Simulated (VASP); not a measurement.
# Ba2BeN2: the relaxed cell at several levels, part 3 of 5

Aim: relax Ba2BeN2 with several functionals and dispersion schemes, and compare the cells. The cell is invented: it takes the structure of a Materials Project entry for Ba2CaN2 (space group 164 there), with some of its atoms replaced by other elements, volume scaled by an estimate. It may not be a known or stable phase. LASPH is on for some levels and off for others; the table marks which.

VASP 6.6.1, plane waves and PAW; the level of theory is named at each step.

Still holding for the runs below: The k-mesh is coarse for a metal.

So far. Step 3 (Second relaxation): It ends with a largest force of 0.029 eV/Å and a pressure of -0.05 GPa. The volume moved by under 0.01 %: the run met its threshold at the first step. Step 4 (Relaxation with PBE): It ends with a largest force of 0.009 eV/Å and a pressure of 0.02 GPa. The conventional cell has a = 3.664 and c = 9.784 Å.

## (5) Relaxation with LDA

This step: LDA; plane waves and PAW (Ba_sv, N, Be); invented cell (VASP 6.6.1).

LDA, the lowest rung, knows the local density alone.

INCAR

```
SYSTEM = Ba2BeN2
PREC = Accurate
ENCUT = 560
EDIFF = 1E-06
NELM = 100
ISMEAR = -1
SIGMA = 0.05
LREAL = .FALSE.
ALGO = Normal
GGA = CA
NBANDS = 22
LORBIT = 11
LWAVE = .FALSE.
LCHARG = .FALSE.
KPAR = 2
IBRION = 2
NSW = 60
ISIF = 3
EDIFFG = -0.01
```

POSCAR

```
Ba2BeN2
1.0
    3.7047480489     -0.0000000085      0.0000000000
   -1.8523745435      3.2084063078      0.0000000000
    0.0000000000      0.0000000000      9.6556954976
Ba N Be
2 2 1
Direct
    0.6666666700      0.3333333300      0.2597388675
    0.3333333300      0.6666666700      0.7402611325
    0.6666666700      0.3333333300      0.6010582653
    0.3333333300      0.6666666700      0.3989417347
    0.0000000000      0.0000000000      0.5000000000
```

KPOINTS

```
Automatic mesh
0
Gamma
6 6 2
0 0 0
```

The projector-augmented-wave data sets are Ba_sv, N and Be (PBE family, release 64).

The run is started by

```
> mpirun -np 2 vasp_std
```

Numbers of over 12 decimals in the logs are rounded to 6 here.

What it wrote:

```text
[banner, memory and clock lines left out]
running    2 mpi-ranks, on    1 nodes
 distrk:  each k-point on    1 cores,    2 groups
 distr:  one band on    1 cores,    1 groups

 POSCAR found type information on POSCAR BaN Be
 POSCAR found :  3 types and       5 ions
|                                                                             |
|               ----> ADVICE to this user running VASP <----                  |
|                                                                             |
|     You enforced a specific xc type in the INCAR file but a different       |
|     [... a line on the potential file left out ...]
|     I HOPE YOU KNOW WHAT YOU ARE DOING!                                     |
|                                                                             |

 LDA part: xc-table for (Slater(with rela. corr.)+CA(PZ))
 , standard interpolation
 POSCAR, INCAR and KPOINTS ok, starting setup
 FFT: planning ... GRIDC
 FFT: planning ... GRID_SOFT
 FFT: planning ... GRID
 WAVECAR not read
 entering main loop
       N       E                     dE             d eps       ncg     rms          rms(c)
DAV:   1     0.217970102903E+03    0.21797E+03   -0.15051E+04   616   0.135E+03
DAV:   2    -0.153376357498E+02   -0.23331E+03   -0.21950E+03   856   0.266E+02
DAV:   3    -0.338013884891E+02   -0.18464E+02   -0.18153E+02   884   0.813E+01
DAV:   4    -0.344493203330E+02   -0.64793E+00   -0.64675E+00   942   0.135E+01
DAV:   5    -0.344600129616E+02   -0.10693E-01   -0.10690E-01   802   0.178E+00    0.157E+01
DAV:   6    -0.275234752675E+02    0.69365E+01   -0.39425E+01   768   0.341E+01    0.121E+01
DAV:   7    -0.267032185824E+02    0.82026E+00   -0.60747E+00   760   0.141E+01    0.467E+00
DAV:   8    -0.262118988817E+02    0.49132E+00   -0.10634E+00   724   0.627E+00    0.246E+00
DAV:   9    -0.261752056877E+02    0.36693E-01   -0.22735E-01   854   0.260E+00    0.780E-01
DAV:  10    -0.261753212924E+02   -0.11560E-03   -0.62971E-02   780   0.134E+00    0.555E-01
DAV:  11    -0.261678790677E+02    0.74422E-02   -0.19992E-02   818   0.809E-01    0.270E-01
DAV:  12    -0.261678666769E+02    0.12391E-04   -0.21654E-03   776   0.304E-01    0.153E-01
DAV:  13    -0.261676096430E+02    0.25703E-03   -0.18519E-03   782   0.206E-01    0.156E-02
DAV:  14    -0.261676076912E+02    0.19518E-05   -0.69737E-05   804   0.518E-02    0.849E-03
DAV:  15    -0.261676040235E+02    0.36676E-05   -0.49325E-06   788   0.117E-02    0.483E-03
DAV:  16    -0.261676027269E+02    0.12966E-05   -0.16260E-06   558   0.741E-03    0.309E-03
DAV:  17    -0.261676024129E+02    0.31399E-06   -0.84887E-07   564   0.563E-03
   1 F= -.26167602E+02 E0= -.26152547E+02  d E =-.261676E+02
 curvature:   0.00 expect dE= 0.000E+00 dE for cont linesearch  0.000E+00
 trial: gam= 0.00000 g(F)=  0.179E-01 g(S)=  0.265E+00 ort = 0.000E+00 (trialstep = 0.100E+01)
 search vector abs. value=  0.282E+00
 bond charge predicted
       N       E                     dE             d eps       ncg     rms          rms(c)
DAV:   1    -0.276270173382E+02   -0.14594E+01   -0.33683E+01   640   0.402E+01    0.975E+00
DAV:   2    -0.271753222234E+02    0.45170E+00   -0.65865E+00   760   0.151E+01    0.473E+00
DAV:   3    -0.263294413165E+02    0.84588E+00   -0.21216E+00   898   0.962E+00    0.197E+00
DAV:   4    -0.262477298906E+02    0.81711E-01   -0.58751E-01   890   0.460E+00    0.756E-01
DAV:   5    -0.262497823985E+02   -0.20525E-02   -0.48131E-02   818   0.134E+00    0.252E-01
DAV:   6    -0.262517459597E+02   -0.19636E-02   -0.63732E-03  1070   0.516E-01    0.166E-01
DAV:   7    -0.262526441486E+02   -0.89819E-03   -0.11537E-03   832   0.189E-01    0.386E-02
DAV:   8    -0.262526583849E+02   -0.14236E-04   -0.14077E-04   988   0.699E-02    0.242E-02
DAV:   9    -0.262526563934E+02    0.19915E-05   -0.10528E-05   788   0.222E-02    0.775E-03
DAV:  10    -0.262526563879E+02    0.55345E-08   -0.11912E-06   542   0.835E-03
   2 F= -.26252656E+02 E0= -.26239260E+02  d E =-.850540E-01
[... from here on, the cycles between the ionic steps are left out ...]
   3 F= -.26272122E+02 E0= -.26258422E+02  d E =-.104520E+00
   4 F= -.26298011E+02 E0= -.26285455E+02  d E =-.258888E-01
   5 F= -.26309673E+02 E0= -.26297840E+02  d E =-.375507E-01
   6 F= -.26309700E+02 E0= -.26297892E+02  d E =-.375774E-01
   7 F= -.26310149E+02 E0= -.26298319E+02  d E =-.449095E-03
   8 F= -.26310230E+02 E0= -.26298384E+02  d E =-.530443E-03
   9 F= -.26310462E+02 E0= -.26298610E+02  d E =-.231890E-03
  10 F= -.26311070E+02 E0= -.26299197E+02  d E =-.839646E-03
  11 F= -.26311895E+02 E0= -.26299972E+02  d E =-.166472E-02
  12 F= -.26311964E+02 E0= -.26299926E+02  d E =-.173417E-02
  13 F= -.26312198E+02 E0= -.26300219E+02  d E =-.196794E-02
  14 F= -.26312903E+02 E0= -.26300941E+02  d E =-.705047E-03
  15 F= -.26314262E+02 E0= -.26302355E+02  d E =-.206414E-02
  16 F= -.26313289E+02 E0= -.26301549E+02  d E =-.109116E-02
  17 F= -.26314492E+02 E0= -.26302624E+02  d E =-.229357E-02
  18 F= -.26314178E+02 E0= -.26302314E+02  d E =0.313976E-03
  19 F= -.26314723E+02 E0= -.26302857E+02  d E =-.231852E-03
 curvature:  -1.01 expect dE=-0.832E-04 dE for cont linesearch -0.441E-08
 trial: gam= 0.12207 g(F)=  0.301E-04 g(S)=  0.522E-04 ort = 0.286E-05 (trialstep = 0.157E+01)
 search vector abs. value=  0.111E-03
 bond charge predicted
       N       E                     dE             d eps       ncg     rms          rms(c)
DAV:   1    -0.263151151894E+02   -0.39160E-03   -0.26363E-02   616   0.106E+00    0.828E-02
DAV:   2    -0.263148870713E+02    0.22812E-03   -0.47007E-04   844   0.129E-01    0.457E-02
DAV:   3    -0.263148078171E+02    0.79254E-04   -0.20176E-04   824   0.835E-02    0.197E-02
DAV:   4    -0.263148012484E+02    0.65687E-05   -0.26366E-05   874   0.340E-02    0.607E-03
DAV:   5    -0.263148006346E+02    0.61375E-06   -0.23094E-06   642   0.988E-03
  20 F= -.26314801E+02 E0= -.26302911E+02  d E =-.771596E-04
 trial-energy change:   -0.000077  1 .order   -0.000079   -0.000130   -0.000028
 step:   2.0140(harm=  2.0140)  dis= 0.00112  next Energy=   -26.314807 (dE=-0.832E-04)
 reached required accuracy - stopping structural energy minimisation
```

It took 3.9 min on 2 MPI ranks of Intel Xeon Platinum 8259CL at 2.50GHz (Skylake/Cascade Lake), shared host; peak memory 0.46 GiB.

Parts of OUTCAR (step 5):

```text
   NELECT =      32.0000    total number of electrons

 E-fermi :   3.0364

 k-point     1 :       0.0000    0.0000    0.0000
  band No.  band energies     occupation
    ...
     13       1.3582      2.00000
     14       1.5871      2.00000
     15       1.5871      2.00000
     16       2.1703      2.00000
     17       2.2241      2.00000
     18       5.1619      0.00000
     19       5.5553      0.00000
     20       6.4986      0.00000
     21       7.3514      0.00000
     22       7.3514      0.00000

  Total        0.0050014      0.0050014     -0.0138938     -0.0000000      0.0000000      0.0000000
  in kB        0.0780827      0.0780827     -0.2169114     -0.0000000      0.0000000      0.0000000
  external PRESSURE =      -0.0202487 kB  Pullay stress =       0.0000000 kB

 POSITION                                       TOTAL-FORCE (eV/Angst)
 -----------------------------------------------------------------------------------
      1.77433      1.02441      2.36323        -0.000000      0.000000      0.003333
     -0.00000      2.04882      7.04680         0.000000     -0.000000     -0.003333
      1.77433      1.02441      5.65654        -0.000000      0.000000      0.003418
     -0.00000      2.04882      3.75349         0.000000     -0.000000     -0.003418
     -0.00000      0.00000      4.70501        -0.000000      0.000000      0.000000
 -----------------------------------------------------------------------------------
    total drift:                                0.000000      0.000000     -0.000000

  FREE ENERGIE OF THE ION-ELECTRON SYSTEM (eV)
  ---------------------------------------------------
  free  energy   TOTEN  =       -26.3148006346 eV

  energy  without entropy=      -26.2910208134  energy(sigma->0) =      -26.30291072

[... 8 parts as in an earlier step ...]

[... 10 further parts left out ...]
```

CONTCAR:

```
Ba2BeN2
   1.00000000000000
     3.5486550866813089    0.0000000168529395    0.0000000000000002
    -1.7743280188752668    3.0732257774045859   -0.0000000000000007
    -0.0000000000000001    0.0000000000000003    9.4100297020132082
  Ba              N               Be
     2     2     1
Direct
     0.6666666699999979    0.3333333300000021    0.2511398668365225
     0.3333333300000021    0.6666666699999979    0.7488601331634779
     0.6666666699999979    0.3333333300000021    0.6011184868751723
     0.3333333300000021    0.6666666699999979    0.3988815131248276
     0.0000000000000000    0.0000000000000000    0.5000000000000000
```

The PAW data sets were made with PBE, though LDA sets exist; this is a small mismatch. After so large a change of volume the plane waves of the start cell no longer fit, so the final stress carries a basis-set error.

Relaxation path:

```csv
step,energy less that of the first step (eV),largest force (eV/Å),pressure (GPa),volume (Å³)
1,0.0000,0.4114,-4.11,114.77
2,-0.0851,0.7334,1.92,105.27
3,-0.1045,0.3645,-0.12,107.96
4,-0.1304,0.2353,-0.06,106.66
5,-0.1421,0.0724,0.06,105.16
6,-0.1421,0.0631,0.07,105.08
7,-0.1425,0.0447,-0.12,105.24
8,-0.1426,0.0528,-0.25,105.36
9,-0.1429,0.0452,-0.25,105.31
10,-0.1435,0.0237,-0.23,105.16
11,-0.1443,0.0267,-0.17,104.87
12,-0.1444,0.1067,-0.07,104.30
13,-0.1446,0.0652,-0.12,104.57
14,-0.1453,0.0571,-0.07,104.22
15,-0.1467,0.0331,0.08,103.18
16,-0.1457,0.0145,0.43,101.12
17,-0.1469,0.0278,0.20,102.54
18,-0.1466,0.0749,-0.32,102.72
19,-0.1471,0.0126,0.00,102.61
20,-0.1472,0.0034,0.00,102.62
```

```csv
"conventional cell, symmetrised",before,after,change
a (Å),3.705,3.549,-4.2 %
b (Å),3.705,3.549,-4.2 %
c (Å),9.656,9.410,-2.5 %
volume (Å³/atom),22.95,20.52,-10.6 %
```

The atoms that moved most (Å, as changes of fractional coordinates times the final cell):

```csv
atom,dx,dy,dz,length
Ba1,0.000,0.000,-0.081,0.081
Ba2,0.000,0.000,0.081,0.081
```

The relaxed structure:

```
Ba N Be
1.0
     3.54866    0.00000    0.00000
    -1.77433    3.07323    0.00000
     0.00000    0.00000    9.41003
Ba N Be
2 2 1
Direct
  0.66667 0.33333 0.25114
  0.33333 0.66667 0.74886
  0.66667 0.33333 0.60112
  0.33333 0.66667 0.39888
  0.00000 0.00000 0.50000
```

This step gave:

```yaml
free_energy_toten: -26.31 eV
energy_at_zero_smearing: -26.30 eV
fermi_energy: 3.036 eV
pressure: -0.002025 GPa
scf_cycles_over_all_ionic_steps: 148
```

It ends at 20.52 Å³/atom, -10.6 % from the start, with 0.00 GPa left. The conventional cell has a = 3.549 and c = 9.410 Å.

## (6) Relaxation with PBEsol

This step: PBEsol; plane waves and PAW (Ba_sv, N, Be); invented cell (VASP 6.6.1).

PBEsol restores the gradient expansion of exchange and is tuned for the cells of solids.

Edit INCAR of step 5 so:

```diff
@@ -9,3 +9,3 @@
 ALGO = Normal
-GGA = CA
+GGA = PS
 NBANDS = 22
```

POSCAR is that of step 5.

KPOINTS is that of step 5.

The run is started by

```
> mpirun -np 2 vasp_std
```

What it wrote:

```text
[banner, memory and clock lines left out]
running    2 mpi-ranks, on    1 nodes
[...]
[... a notice as in an earlier step ...]

 LDA part: xc-table for (Slater+PW92), standard interpolation
 POSCAR, INCAR and KPOINTS ok, starting setup
[...]
entering main loop
       N       E                     dE             d eps       ncg     rms          rms(c)
DAV:   1     0.220031604289E+03    0.22003E+03   -0.15048E+04   616   0.135E+03
DAV:   2    -0.134883904388E+02   -0.23352E+03   -0.21973E+03   856   0.266E+02
DAV:   3    -0.319092692031E+02   -0.18421E+02   -0.18106E+02   884   0.814E+01
DAV:   4    -0.325547104284E+02   -0.64544E+00   -0.64428E+00   942   0.136E+01
[...]
DAV:  15    -0.245439123124E+02    0.87595E-05   -0.67294E-06   836   0.140E-02    0.129E-02
DAV:  16    -0.245439052624E+02    0.70500E-05   -0.62113E-06   858   0.137E-02    0.499E-03
DAV:  17    -0.245439043586E+02    0.90372E-06   -0.13769E-06   562   0.703E-03
   1 F= -.24543904E+02 E0= -.24528913E+02  d E =-.245439E+02
[... from here on, the cycles between the ionic steps are left out ...]
   2 F= -.24582642E+02 E0= -.24569226E+02  d E =-.387378E-01
   3 F= -.24587646E+02 E0= -.24573950E+02  d E =-.437420E-01
   4 F= -.24600042E+02 E0= -.24587178E+02  d E =-.123957E-01
   5 F= -.24605892E+02 E0= -.24593702E+02  d E =-.182454E-01
   6 F= -.24605899E+02 E0= -.24593729E+02  d E =-.182524E-01
   7 F= -.24606015E+02 E0= -.24593824E+02  d E =-.115833E-03
   8 F= -.24606017E+02 E0= -.24593822E+02  d E =-.118195E-03
   9 F= -.24606102E+02 E0= -.24593904E+02  d E =-.848666E-04
  10 F= -.24606242E+02 E0= -.24594035E+02  d E =-.225174E-03
  11 F= -.24606251E+02 E0= -.24594040E+02  d E =-.234228E-03
  12 F= -.24606347E+02 E0= -.24594146E+02  d E =-.954139E-04
  13 F= -.24606502E+02 E0= -.24594332E+02  d E =-.251023E-03
  14 F= -.24606571E+02 E0= -.24594399E+02  d E =-.685298E-04
  15 F= -.24606687E+02 E0= -.24594514E+02  d E =-.185322E-03
[...]
reached required accuracy - stopping structural energy minimisation
```

Wall time 3.1 min (2 MPI ranks); peak memory 0.56 GiB; 6.2 min of CPU time.

OUTCAR, selected parts (step 6):

```text
  Total        0.0140168      0.0140168     -0.0446909     -0.0000000     -0.0000000     -0.0000000
  in kB        0.2083817      0.2083817     -0.6643988     -0.0000000     -0.0000000     -0.0000000
  external PRESSURE =      -0.0825451 kB  Pullay stress =       0.0000000 kB

 POSITION                                       TOTAL-FORCE (eV/Angst)
 -----------------------------------------------------------------------------------
      1.79683      1.03740      2.47271         0.000000     -0.000000     -0.000542
     -0.00000      2.07480      7.16324        -0.000000      0.000000      0.000542
      1.79683      1.03740      5.78158        -0.000000      0.000000      0.009804
     -0.00000      2.07480      3.85437         0.000000     -0.000000     -0.009804
     -0.00000      0.00000      4.81797        -0.000000      0.000000      0.000000
 -----------------------------------------------------------------------------------
    total drift:                                0.000000      0.000000     -0.000000

  FREE ENERGIE OF THE ION-ELECTRON SYSTEM (eV)
  ---------------------------------------------------
  free  energy   TOTEN  =       -24.6066874835 eV

  energy  without entropy=      -24.5823396885  energy(sigma->0) =      -24.59451359

[... 2 parts as in an earlier step ...]

[... 2 further parts left out ...]
[key lines of the parts left out:]
E-fermi :   2.9056
```

The PAW data sets were made with PBE, which is usual practice but a small mismatch for other functionals.

Step by step:

```csv
step,energy less that of the first step (eV),largest force (eV/Å),pressure (GPa),volume (Å³)
1,0.0000,0.2458,-2.56,114.77
2,-0.0387,0.4187,0.96,108.77
3,-0.0437,0.2426,0.00,110.23
4,-0.0561,0.1530,0.01,109.40
5,-0.0620,0.0352,0.05,108.41
6,-0.0620,0.0303,0.05,108.37
7,-0.0621,0.0251,-0.05,108.52
8,-0.0621,0.0265,-0.09,108.56
9,-0.0622,0.0179,-0.09,108.53
10,-0.0623,0.0156,-0.06,108.45
11,-0.0623,0.0189,-0.06,108.43
12,-0.0624,0.0213,-0.02,108.29
13,-0.0626,0.0311,0.10,107.87
14,-0.0627,0.0231,0.07,107.84
15,-0.0628,0.0098,-0.01,107.77
```

```csv
"conventional cell, symmetrised",before,after,change
a (Å),3.705,3.594,-3.0 %
b (Å),3.705,3.594,-3.0 %
c (Å),9.656,9.636,-0.2 %
volume (Å³/atom),22.95,21.55,-6.1 %
```

The atoms that moved most (Å, as changes of fractional coordinates times the final cell):

```csv
atom,dx,dy,dz,length
Ba1,0.000,0.000,-0.030,0.030
Ba2,0.000,0.000,0.030,0.030
N4,0.000,0.000,0.010,0.010
N3,0.000,0.000,-0.010,0.010
```

Final coordinates:

```xyz
5
Lattice="3.5937 0.0000 0.0000 -1.7968 3.1122 0.0000 0.0000 0.0000 9.6359" Properties=species:S:1:pos:R:3 pbc="T T T"
Ba    1.7968    1.0374    2.4727
Ba    0.0000    2.0748    7.1632
N     1.7968    1.0374    5.7816
N     0.0000    2.0748    3.8544
Be    0.0000    0.0000    4.8180
```

It ends at 21.55 Å³/atom, -6.1 % from the start, with -0.01 GPa left. The conventional cell has a = 3.594 and c = 9.636 Å.

[end of part 3 of 5]

[Lines on the potential files, build, host, timing and source positions are cut from VASP's logs without a mark.]

[Logs are printed without paths, hosts, clocks, repeated set-up lines and the standing remarks that a program may print on its own settings, such as how far it seeks lower states.]

[Hosts, paths, dates, database ids (printed as entryN), source tags and the programs' standing remarks are cut or masked in the printed files.]

[A measured line is paired with the nearest computed mode of its activity, which favours agreement.]

[In band tables of VASP the shares of atoms and orbitals are scaled to a sum of 1 inside the atoms' spheres.]
